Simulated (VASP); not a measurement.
# SrC2 (R-3m) in VASP: further runs, part 2 of 2

VASP 6.6.1. The steps go on from the part before.

**3. Single point, PBEsol**

The input, INCAR:

```
PREC = Accurate ; ENCUT = 520
EDIFF = 1E-7 ; ISMEAR = 0
SIGMA = 0.05 ; LREAL = False
LASPH = True ; NELM = 80
ALGO = Normal ; ISIF = 2
LWAVE = False ; LCHARG = False
GGA = PS ; NBANDS = 16
```

The input, KPOINTS:

```
regular mesh
0
Gamma
  9 9 9
```

The input, POSCAR:

```
SrC2
1.0
    2.5882732066      1.4943402326      2.1819389041
   -2.5882732066      1.4943402326      2.1819389041
    0.0000000000     -2.9886804651      2.1819389041
Sr C
1 2
Direct
    0.0000000000      0.0000000000      0.0000000000
    0.5915580000      0.5915580000      0.5915580000
    0.4084420000      0.4084420000      0.4084420000
```

Potentials or basis: VASP PAW PBE potentials, release 64 (Sr_sv, C).

Started as:

```
> cat potpaw_PBE.64/Sr_sv/POTCAR potpaw_PBE.64/C/POTCAR > POTCAR
> mpirun -np 1 vasp_std > vasp.out
```

OUTCAR:

```text
PREC = Accurate
   ENCUT = 520
   EDIFF = 1E-7
   ISMEAR = 0
   LREAL = False
   LASPH = True
   NELM = 80
   ISIF = 2
   GGA = PS

 ion  position               nearest neighbor table
   1  0.000  0.000  0.000-   2 2.67   3 2.67   2 3.03   2 3.03   3 3.03   3 3.03   2 3.03   3 3.03
                             2 3.43   3 3.43   2 3.43   3 3.43   2 3.43   3 3.43
   2  0.592  0.592  0.592-   3 1.20   1 2.67   1 3.03   1 3.03   1 3.03   1 3.43   1 3.43   1 3.43

   3  0.408  0.408  0.408-   2 1.20   1 2.67   1 3.03   1 3.03   1 3.03   1 3.43   1 3.43   1 3.43

  LATTYP: Found a trigonal (rhomboedric) cell.
 ALAT       =     3.7004146124
 COS(alpha) =     0.0215256299

  Lattice vectors:

 A1 = (   2.5882732066,   1.4943402326,   2.1819389041)
 A2 = (  -2.5882732066,   1.4943402326,   2.1819389041)
 A3 = (   0.0000000000,  -2.9886804651,   2.1819389041)

Analysis of symmetry for initial positions (statically):
=====================================================================
 Subroutine PRICEL returns:
 Original cell was already a primitive cell.

 Routine SETGRP: Setting up the symmetry group for a
 trigonal (rhombohedral) supercell.

 Subroutine GETGRP returns: Found 12 space group operations
 (whereof 12 operations were pure point group operations)
 out of a pool of 12 trial point group operations.

[... 163 lines left out ...]

 E-fermi :   2.0403     XC(G=0):  -9.7478

 val. band max:        1.8301897801   @ k =  -0.4444   0.4444   0.4444
 cond. band min:       3.5806442514   @ k =   0.0000   0.0000   0.0000
 fundamental gap:      1.7504544714
 Fermi energy:         2.0402518741

 k-point     1 :       0.0000    0.0000    0.0000
  band No.  band energies     occupation
      1     -32.0625      2.00000
      2     -13.9726      2.00000
      3     -13.9726      2.00000
      4     -13.8654      2.00000
      5     -11.2224      2.00000
      6      -0.8165      2.00000
[... 433 lines left out ...]
      3     -14.3183      2.00000
      4     -13.8359      2.00000
      5     -10.8326      2.00000
      6      -1.8002      2.00000
[... 8 lines left out ...]
     15      11.5636      0.00000
     16      11.5692      0.00000

 [... further k-points ...]
[... 5 lines left out ...]
  --------------------------------------------------------------------------------------
  -------------------------------------------------------------------------------------
  Total       -1.2017019     -1.2017019      8.9478787      0.0000000      0.0000000      0.0000000
  in kB      -38.0236578    -38.0236578    283.1243533      0.0000000      0.0000000      0.0000000
  external PRESSURE =      69.0256793 kB  Pullay stress =       0.0000000 kB

 VOLUME and BASIS-vectors are now :
 -----------------------------------------------------------------------------
  energy-cutoff  :      520.00
  volume of cell :       50.64
      direct lattice vectors                 reciprocal lattice vectors
     2.588273207  1.494340233  2.181938904     0.193178988  0.111531941  0.152769325
    -2.588273207  1.494340233  2.181938904    -0.193178988  0.111531941  0.152769325
     0.000000000 -2.988680465  2.181938904     0.000000000 -0.223063882  0.152769325

 POSITION                                       TOTAL-FORCE (eV/Angst)
 -----------------------------------------------------------------------------------
      0.00000      0.00000      0.00000         0.000000      0.000000      0.000000
      0.00000      0.00000      3.87223        -0.000000      0.000000      5.905400
      0.00000      0.00000      2.67359        -0.000000     -0.000000     -5.905400
 -----------------------------------------------------------------------------------
    total drift:                               -0.000000      0.000000      0.000000

  FREE ENERGIE OF THE ION-ELECTRON SYSTEM (eV)
  ---------------------------------------------------
  free  energy   TOTEN  =       -20.2138233119 eV

  energy  without entropy=      -20.2138233119  energy(sigma->0) =      -20.21382331
```

stdout:

```text
POSCAR found type information on POSCAR SrC
 POSCAR found :  2 types and       3 ions
 scaLAPACK will be used
 -----------------------------------------------------------------------------
|                                                                             |
|                                                                             |
|     You enforced a specific xc type in the INCAR file but a different       |
|     I HOPE YOU KNOW WHAT YOU ARE DOING!                                     |
|                                                                             |
 -----------------------------------------------------------------------------

 LDA part: xc-table for (Slater+PW92), standard interpolation
 POSCAR, INCAR and KPOINTS ok, starting setup
 FFT: planning ... GRIDC
 FFT: planning ... GRID_SOFT
 FFT: planning ... GRID
 WAVECAR not read
 entering main loop
```

It used 91 s of CPU time on 1 thread of AMD EPYC 7R13 Processor (Zen 3) (shared host).

What came out:

```yaml
Free_energy: -20.2138 eV
Pressure: 6.9 GPa
Largest_force: 5.905 eV/Å
Band_gap_on_the_k_mesh: 1.75 eV, indirect (least direct gap 2.84 eV)
```

Forces on the atoms (eV/Å):
```
Sr   0.000  0.000  0.000
C    0.000  0.000  5.905
C    0.000  0.000 -5.905
```

Levels at points of the mesh, in eV from the valence-band top:
| k point | band 6 | band 7 | band 8 | band 9 | band 10 | band 11 | band 12 | band 13 |
| --- | --- | --- | --- | --- | --- | --- | --- | --- |
| (0.00, 0.00, 0.00) | -2.65 | -2.17 | -1.09 | -1.09 | 1.75 | 1.75 | 6.09 | 6.96 |

Caveat: the PAW data sets were made with another functional, which shifts forces and pressure a little. A k mesh can miss the band edges.
